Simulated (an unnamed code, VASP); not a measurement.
# GaN in two plane-wave programs

One calculation is typed for both programs; each brings its own data sets. How far apart do they land? The cell is taken from a series of runs on this material, whose earlier steps may have relaxed, scaled, displaced or heated it; both programs get it as it stands.

Method: plane waves, with VASP 6.6.1 beside it; PBE, in the unnamed code.

## (1) The starting structure

It takes space group F-43m (No. 216, cubic). Conventional cell: a = 4.392 Å, b = 4.392 Å, c = 4.392 Å, α = 90.00°, β = 90.00°, γ = 90.00°. N has 4 Ga at 1.90 Å nearest. Ga has 4 N at 1.90 Å nearest. Farther neighbours and most contacts between anions are not listed.

## (2) the unnamed code: single point, PBE, pair 1

The unnamed code runs on its PAW soft_1 files.

A single point takes one fixed geometry, so differences don't come from the geometry; what else differs is listed under the comparison.

File input.yaml:

```yaml
crystal:
  lattice:
    - [0.0, 2.1959226822, 2.1959226822]
    - [2.1959226822, 0.0, 2.1959226822]
    - [2.1959226822, 2.1959226822, 0.0]
  atoms:
    - { symbol: "N", position: [0.25, 0.25, 0.25] }
    - { symbol: Ga, position: [0.0, 0.0, 0.0] }
kpoints:
  mp_grid: { grid: [16, 16, 16] }
hamiltonian:
  xc: pbe
  pseudopotentials: { kind: paw, paw: { folder: soft_1 } }
scf:
  occupations: { method: fixed }
output:
  forces: true
  stress: true
  eigenvalues: true
```

Run with:

```
> dft run input.yaml --threads 4 --pin off --max-ram 10240MiB --backend cpu --events-out ev --progress --plain --runs-dir out
```

Numbers of over 12 decimals in the logs are rounded to 6 here.

What it wrote:

```text
Engine: dft, aarch64-unknown-linux-gnu
Pseudopotentials: kind: paw
Pseudopotential: N, paw, valence charge 5, recommended cutoff 420 eV (normal), soft_1/N.paw
Pseudopotential: Ga, paw, valence charge 13, recommended cutoff 420 eV (normal), soft_1/Ga.paw
Functional definition: PBE
  parameter kappa = 0.804
  parameter beta = 0.066725
  exchange = pbe_x(kappa = kappa, mu = beta*pi^2/3)
  correlation = pbe_c(beta = beta)
Crystal: 2 atoms, lattice volume = 21.178 Å³
Basis set: ecut = 420 eV, 411 PW (Γ), exchange–correlation on 48×48×48 points (8 copies of the dense FFT grid, shifted against one another)
Bands: 13, of which v1, the nominal top of the filled ones, is band 9 counted from 1 (8 counted from 0)
Symmetry: 24 space group operations
Space group: F-43m (ITA 216), of the structure as read, at distance tolerance 2.8e-5 Å
k-points: 145 of 4096 (time reversal used)
Non-local potential: N, projectors of the file, l = 0: 2, l = 1: 2, l = 2: 1
Non-local potential: Ga, projectors of the file, l = 0: 2, l = 1: 2, l = 2: 3, l = 3: 1
PAW form: soft (Blöchl's): semilocal exchange-correlation on the pseudo side does not see the compensation charge
PAW one-centre angular grid: N, 110 points (default); XC on 64 Gauss nodes
PAW one-centre angular grid: Ga, 590 points (default); XC on 64 Gauss nodes
Initial density: superposition of atomic densities (chi_scale 0.1, normalization cell, long waves kept (reshape's long-wave potential 0.00 eV rms))
Initial wavefunctions: pseudopotential atomic-orbital guess
Functional: x = pbe(κ = 0.804, μ = 0.219515), c = pbe(β = 0.066725)
SCF iter   1: F=—  HF=-4168.552621 eV  |F-HF|=—  |Δ(HF+E_count)|=         —  Δρ=1.23e-1  dr2=2.86e0  ethr=3.10e-3  ⟨swp⟩=4.0  Hψ=8385  notcnv=0  defer=172
preconditioner: auto → none  [insulator: Δε(μ)=3.132 eV  Ē_g=19.707 eV  n_scr=8 (ndim 8)  ℏωp=34.2 eV  f_vac=0.000  ε∞_Penn≈4.0]
SCF iter   2: F=—  HF=-4167.876468 eV  |F-HF|=—  |Δ(HF+E_count)|=   6.76e-1  Δρ=6.33e-2  dr2=4.99e-1  ethr=3.10e-3  ⟨swp⟩=2.4  Hψ=4962  notcnv=0  defer=55
SCF iter   3: F=—  HF=-4167.762141 eV  |F-HF|=—  |Δ(HF+E_count)|=   1.14e-1  Δρ=2.10e-2  dr2=4.24e-2  ethr=2.77e-3  ⟨swp⟩=2.0  Hψ=2714  notcnv=0  defer=288
SCF iter   4: F=—  HF=-4167.763573 eV  |F-HF|=—  |Δ(HF+E_count)|=   1.43e-3  Δρ=8.12e-3  dr2=6.26e-3  ethr=2.36e-4  ⟨swp⟩=2.0  Hψ=3723  notcnv=0  defer=288
SCF iter   5: F=—  HF=-4167.760624 eV  |F-HF|=—  |Δ(HF+E_count)|=   2.95e-3  Δρ=7.06e-4  dr2=4.25e-5  ethr=3.48e-5  ⟨swp⟩=2.0  Hψ=3439  notcnv=0  defer=288
SCF iter   6: F=—  HF=-4167.760660 eV  |F-HF|=—  |Δ(HF+E_count)|=   3.54e-5  Δρ=1.87e-4  dr2=3.64e-6  ethr=2.36e-7  ⟨swp⟩=2.0  Hψ=3257  notcnv=0  defer=262
SCF iter   7: F=-4167.760661 eV  HF=-4167.760661 eV  |F-HF|=6.23e-9  |Δ(HF+E_count)|=   8.97e-7  Δρ=1.42e-5  dr2=1.73e-8  ethr=5.56e-10  ⟨swp⟩=5.1  Hψ=9942  notcnv=0
SCF 1 converged in 7 iterations: F = -4167.760661 eV  dr2 = 1.73e-8
  greatest PAW one-centre occupation: 0.995 electrons in one spin orbital (limit 2), on the Ga atom at site 1 (counted from 0), in its partial waves of l = 2
SCF converged after 7 iterations
Free energy (F): -4167.760661 eV
Harris-Foulkes:  -4167.760661 eV  (|F-HF|=6.23e-9)
Internal energy: -4167.760661 eV  (E = F + TS)
E sigma→0 (E₀):  -4167.760661 eV
Fermi energy:    10.867868 eV
--- Per-component energies (eV) ---
  E_band       = 13.587753
  E_kinetic    = 244.209176
  E_local      = -1352.842582  (includes V_loc(G=0)·N_el)
  E_nonlocal   = -54.498966
  E_hartree    = 872.704304
  E_xc         = -123.515372
  E_vxc        = -132.531121  (∫ρ·V_xc dr)
  E_paw        = -2124.759591  (= ΣΔE_a)
  E_vpaw       = -436.159722  (= ΣTr[D̂ρ^β])
  E_aug_tail   = 0.000470  (compensation charges beyond the density's cutoff)
  E_ewald      = -1629.058100
  E_smearing   = -0.000000  (= −TS)
  E_closure    = -0.000000  (closes the sum)
  Σ components = -4167.760661   (vs F -4167.760661, Δ=0.00e0)
--- Forces (eV/Å), atoms counted from 1 ---
  atom   1  N     -0.00000000     0.00000000     0.00000000
  atom   2  Ga    -0.00000000     0.00000000     0.00000000
  max |Σ_I F_I| component: 2.78e-16 eV/Å
--- Stress (GPa, compression-positive) ---
       22.804314      -0.000000      -0.000000
       -0.000000      22.804314       0.000000
       -0.000000       0.000000      22.804314
  P = ⅓ Tr σ = 22.8043 GPa (228.043 kbar)
--- Band table (eV; the first three rows and the last of 145) ---
  k-point 0: bands = [... 5 lower, -2.3147, 10.8679, 10.8679, 10.8679, 13.0833, 21.6802, 21.6802, 21.6802]
  k-point 1: bands = [... 5 lower, -2.3155, 10.3753, 10.8204, 10.8204, 13.4698, 21.4598, 21.7559, 21.7559]
  k-point 2: bands = [... 5 lower, -2.3170, 9.3471, 10.6891, 10.6891, 14.1801, 20.9623, 21.9392, 21.9392]
  k-point 144: bands = [... 5 lower, -0.2593, 4.8675, 6.8260, 6.8306, 17.2403, 20.0584, 21.7506, 22.3007]
```

The job ended after 1.3 s (4 threads of Arm Neoverse V1, shared host; peak memory 0.34 GiB).

The column dr2 measures how far the density is from self-consistency, as an energy; F and HF (Harris–Foulkes) agree once it is small.

The run ends at a pressure of 22.80 GPa.

## (3) VASP: single point, PBE, pair 1

The same cell, functional and mesh now go to VASP, with its own data sets.

Lines of VASP's logs that name or quote its potential files are left out.

File INCAR:

```
SYSTEM = GaN
PREC = Accurate
ENCUT = 600
EDIFF = 1E-06
NELM = 120
ISMEAR = 0
SIGMA = 0.01
LREAL = .FALSE.
ALGO = Normal
GGA = PE
NBANDS = 15
LORBIT = 11
LWAVE = .FALSE.
LCHARG = .FALSE.
ISIF = 2
LASPH = .TRUE.
GGA_COMPAT = .FALSE.
EFERMI = MIDGAP
```

File POSCAR:

```
GaN
1.0
    0.0000000000      2.1959226822      2.1959226822
    2.1959226822      0.0000000000      2.1959226822
    2.1959226822      2.1959226822      0.0000000000
N Ga
1 1
Direct
    0.2500000000      0.2500000000      0.2500000000
    0.0000000000      0.0000000000      0.0000000000
```

File KPOINTS:

```
Automatic mesh
0
Gamma
16 16 16
0 0 0
```

PAW data sets: N and Ga_d (PBE family, release 64).

Run with:

```
> mpirun -np 1 vasp_std
```

What it wrote:

```text
[banner, memory and clock lines left out]
running    1 mpi-ranks, on    1 nodes
 distrk:  each k-point on    1 cores,    1 groups
 distr:  one band on    1 cores,    1 groups

 POSCAR found type information on POSCAR N Ga
 POSCAR found :  2 types and       2 ions
 LDA part: xc-table for (Slater+PW92), standard interpolation
 POSCAR, INCAR and KPOINTS ok, starting setup
 FFT: planning ... GRIDC
 FFT: planning ... GRID_SOFT
 FFT: planning ... GRID
 WAVECAR not read
 entering main loop
       N       E                     dE             d eps       ncg     rms          rms(c)
DAV:   1     0.901013584036E+02    0.90101E+02   -0.10207E+04  4837   0.241E+03
DAV:   2    -0.752617046883E+01   -0.97628E+02   -0.90689E+02  4889   0.367E+02
DAV:   3    -0.140569083808E+02   -0.65307E+01   -0.64966E+01  5022   0.823E+01
DAV:   4    -0.141378528274E+02   -0.80944E-01   -0.80929E-01  5408   0.981E+00
DAV:   5    -0.141388858311E+02   -0.10330E-02   -0.10330E-02  5324   0.102E+00    0.801E+00
DAV:   6    -0.119945120552E+02    0.21444E+01   -0.51063E+00  6570   0.458E+01    0.268E+00
DAV:   7    -0.120084954378E+02   -0.13983E-01   -0.38011E-01  4868   0.680E+00    0.178E+00
DAV:   8    -0.120049007050E+02    0.35947E-02   -0.46588E-02  5043   0.388E+00    0.612E-01
DAV:   9    -0.120016200545E+02    0.32807E-02   -0.15076E-02  6537   0.335E+00    0.159E-01
DAV:  10    -0.120017763078E+02   -0.15625E-03   -0.13689E-03  5321   0.618E-01    0.374E-02
DAV:  11    -0.120017511182E+02    0.25190E-04   -0.19914E-04  6602   0.209E-01    0.191E-02
DAV:  12    -0.120017557098E+02   -0.45916E-05   -0.18743E-05  5142   0.665E-02    0.905E-03
DAV:  13    -0.120017555932E+02    0.11664E-06   -0.12601E-06  4808   0.153E-02
   1 F= -.12001756E+02 E0= -.12001756E+02  d E =0.000000E+00
```

From OUTCAR (step 3):

```text
ion  position               nearest neighbor table
   1  0.250  0.250  0.250-   2 1.90   2 1.90   2 1.90   2 1.90
   2  0.000  0.000  0.000-   1 1.90   1 1.90   1 1.90   1 1.90

  LATTYP: Found a face centered cubic cell.
 ALAT       =     4.3918453644

 Subroutine GETGRP returns: Found 24 space group operations
 (whereof 24 operations were pure point group operations)

The static configuration has the point symmetry T_d .

 Found    145 irreducible k-points:

   k-points           NKPTS =    145   k-points in BZ     NKDIM =    145   number of bands    NBANDS=     15

   dimension x,y,z NGX =    28 NGY =   28 NGZ =   28
   dimension x,y,z NGXF=    56 NGYF=   56 NGZF=   56

   ENCUT  =  600.0 eV  44.10 Ry    6.64 a.u.   6.20  6.20  6.20*2*pi/ulx,y,z

   NELECT =      18.0000    total number of electrons

 k-points in reciprocal lattice and weights: Automatic mesh
   0.00000000  0.00000000  0.00000000       0.000
   0.06250000  0.00000000  0.00000000       0.002
   0.12500000  0.00000000  0.00000000       0.002
   0.18750000  0.00000000  0.00000000       0.002
   0.25000000  0.00000000  0.00000000       0.002
   0.31250000  0.00000000  0.00000000       0.002
   0.37500000  0.00000000  0.00000000       0.002
   0.43750000  0.00000000  0.00000000       0.002
   0.50000000  0.00000000  0.00000000       0.001
[...]
-0.31250000  0.50000000  0.18750000       0.003
  -0.25000000  0.50000000  0.25000000       0.001

 average (electrostatic) potential at core
       1 -61.2243       2 -62.6379

 E-fermi :   7.2768

 k-point     1 :       0.0000    0.0000    0.0000
  band No.  band energies     occupation
    ...
      5      -6.9622      2.00000
      6      -6.9622      2.00000
      7       6.1637      2.00000
      8       6.1637      2.00000
      9       6.1637      2.00000
     10       8.3899      0.00000
     11      16.9578      0.00000
     12      16.9578      0.00000
     13      16.9578      0.00000
     14      24.8110      0.00000
    ...

 k-point     2 :       0.0625    0.0000    0.0000
  band No.  band energies     occupation
    ...
      5      -6.9631      2.00000
      6      -6.9631      2.00000
      7       5.6720      2.00000
      8       6.1162      2.00000
      9       6.1162      2.00000
     10       8.7752      0.00000
     11      16.7397      0.00000
     12      17.0337      0.00000
     13      17.0337      0.00000
     14      24.7265      0.00000
    ...

 k-point     3 :       0.1250    0.0000    0.0000
  band No.  band energies     occupation
    ...
      5      -6.9645      2.00000
      6      -6.9645      2.00000
      7       4.6445      2.00000
      8       5.9847      2.00000
      9       5.9847      2.00000
     10       9.4845      0.00000
     11      16.2470      0.00000
     12      17.2180      0.00000
     13      17.2180      0.00000
     14      23.9479      0.00000
    ...

  Total        2.9833346      2.9833346      2.9833346      0.0000000      0.0000000     -0.0000000
  in kB      225.6999287    225.6999287    225.6999287      0.0000000      0.0000000     -0.0000000
  external PRESSURE =     225.6999287 kB  Pullay stress =       0.0000000 kB

  energy-cutoff  :      600.00
  volume of cell :       21.18
      direct lattice vectors                 reciprocal lattice vectors
     0.000000000  2.195922682  2.195922682    -0.227694720  0.227694720  0.227694720
     2.195922682  0.000000000  2.195922682     0.227694720 -0.227694720  0.227694720
     2.195922682  2.195922682  0.000000000     0.227694720  0.227694720 -0.227694720

 POSITION                                       TOTAL-FORCE (eV/Angst)
 -----------------------------------------------------------------------------------
      1.09796      1.09796      1.09796        -0.000000     -0.000000     -0.000000
      0.00000      0.00000      0.00000         0.000000      0.000000      0.000000
 -----------------------------------------------------------------------------------
    total drift:                               -0.000001     -0.000001     -0.000001

  FREE ENERGIE OF THE ION-ELECTRON SYSTEM (eV)
  ---------------------------------------------------
  free  energy   TOTEN  =       -12.0017555932 eV

  energy  without entropy=      -12.0017555932  energy(sigma->0) =      -12.00175559

 total charge
# of ion       s       p       d       tot
------------------------------------------
    1        1.221   2.575   0.000   3.797
    2        0.806   0.998  10.231  12.034
--------------------------------------------------
tot          2.027   3.573  10.231  15.831

[... 3 further parts left out ...]
```

The gap is read on the k-mesh alone, so it is an upper bound where the band edges lie off the mesh.

## (4) Side by side

Known differences besides the potentials themselves: fixed occupations in the unnamed code, narrow Gaussian smearing in VASP; the cutoff is 420 eV in the unnamed code and 600 eV in VASP. Total energies have different zeros and are not compared.

Both answers:

| quantity | unnamed code | VASP | difference |
| --- | --- | --- | --- |
| pressure (GPa) | 22.80 | 22.57 | +0.23 |
| gap on the k mesh (eV) | 2.215 | 2.226 | -0.011 |

A gap on the mesh is an upper bound, since the band edges may lie between its points.

## (5) VASP: single point, PBE, pair 2

A single point takes one fixed geometry, so differences don't come from the geometry; what else differs is listed under the comparison. The cell compared in this pair holds 23.06 Å³, against 21.18 Å³ for the pair before.

INCAR is that of step 3.

File POSCAR:

```
GaN
1.0
    0.0000000000      2.2591491287      2.2591491287
    2.2591491287      0.0000000000      2.2591491287
    2.2591491287      2.2591491287      0.0000000000
N Ga
1 1
Direct
    0.2500000000      0.2500000000      0.2500000000
    0.0000000000      0.0000000000      0.0000000000
```

KPOINTS is that of step 3.

Run with:

```
> mpirun -np 1 vasp_std
```

What it wrote:

```text
[... set-up lines as in an earlier step ...]
 entering main loop
       N       E                     dE             d eps       ncg     rms          rms(c)
DAV:   1     0.912813753464E+02    0.91281E+02   -0.10368E+04  4817   0.233E+03
DAV:   2    -0.714413559372E+01   -0.98426E+02   -0.91632E+02  4980   0.369E+02
DAV:   3    -0.140448607327E+02   -0.69007E+01   -0.68648E+01  4896   0.829E+01
DAV:   4    -0.141371626181E+02   -0.92302E-01   -0.92275E-01  5579   0.104E+01
[...]
DAV:  11    -0.121495298893E+02    0.74014E-04   -0.27713E-04  6588   0.275E-01    0.117E-02
DAV:  12    -0.121495361849E+02   -0.62957E-05   -0.28138E-05  4958   0.679E-02    0.925E-03
DAV:  13    -0.121495360362E+02    0.14876E-06   -0.15227E-06  5258   0.137E-02
   1 F= -.12149536E+02 E0= -.12149536E+02  d E =0.000000E+00
```

OUTCAR, selected parts (step 5):

```text
  Total        0.5064279      0.5064279      0.5064279     -0.0000000      0.0000000      0.0000000
  in kB       35.1854826     35.1854826     35.1854826     -0.0000000      0.0000000      0.0000000
  external PRESSURE =      35.1854826 kB  Pullay stress =       0.0000000 kB

 POSITION                                       TOTAL-FORCE (eV/Angst)
 -----------------------------------------------------------------------------------
      1.12957      1.12957      1.12957        -0.000000     -0.000000     -0.000000
      0.00000      0.00000      0.00000         0.000000      0.000000      0.000000
 -----------------------------------------------------------------------------------
    total drift:                                0.000000      0.000000      0.000000

  FREE ENERGIE OF THE ION-ELECTRON SYSTEM (eV)
  ---------------------------------------------------
  free  energy   TOTEN  =       -12.1495360362 eV

  energy  without entropy=      -12.1495360362  energy(sigma->0) =      -12.14953604

[... 1 part as in an earlier step ...]

[... 2 further parts left out ...]
[key lines of the parts left out:]
E-fermi :   6.0376
```

The run ends at a pressure of 3.52 GPa.

(Continued in part 2 of 2.)

[Lines on the potential files, build, host, timing and source positions are cut from VASP's logs without a mark.]

[Logs are printed without paths, hosts, clocks, repeated set-up lines and the standing remarks that a program may print on its own settings, such as how far it seeks lower states.]

[Hosts, paths, dates, database ids (printed as entryN), source tags and the programs' standing remarks are cut or masked in the printed files.]

[VASP runs that did not converge can be left out without a line of their own.]
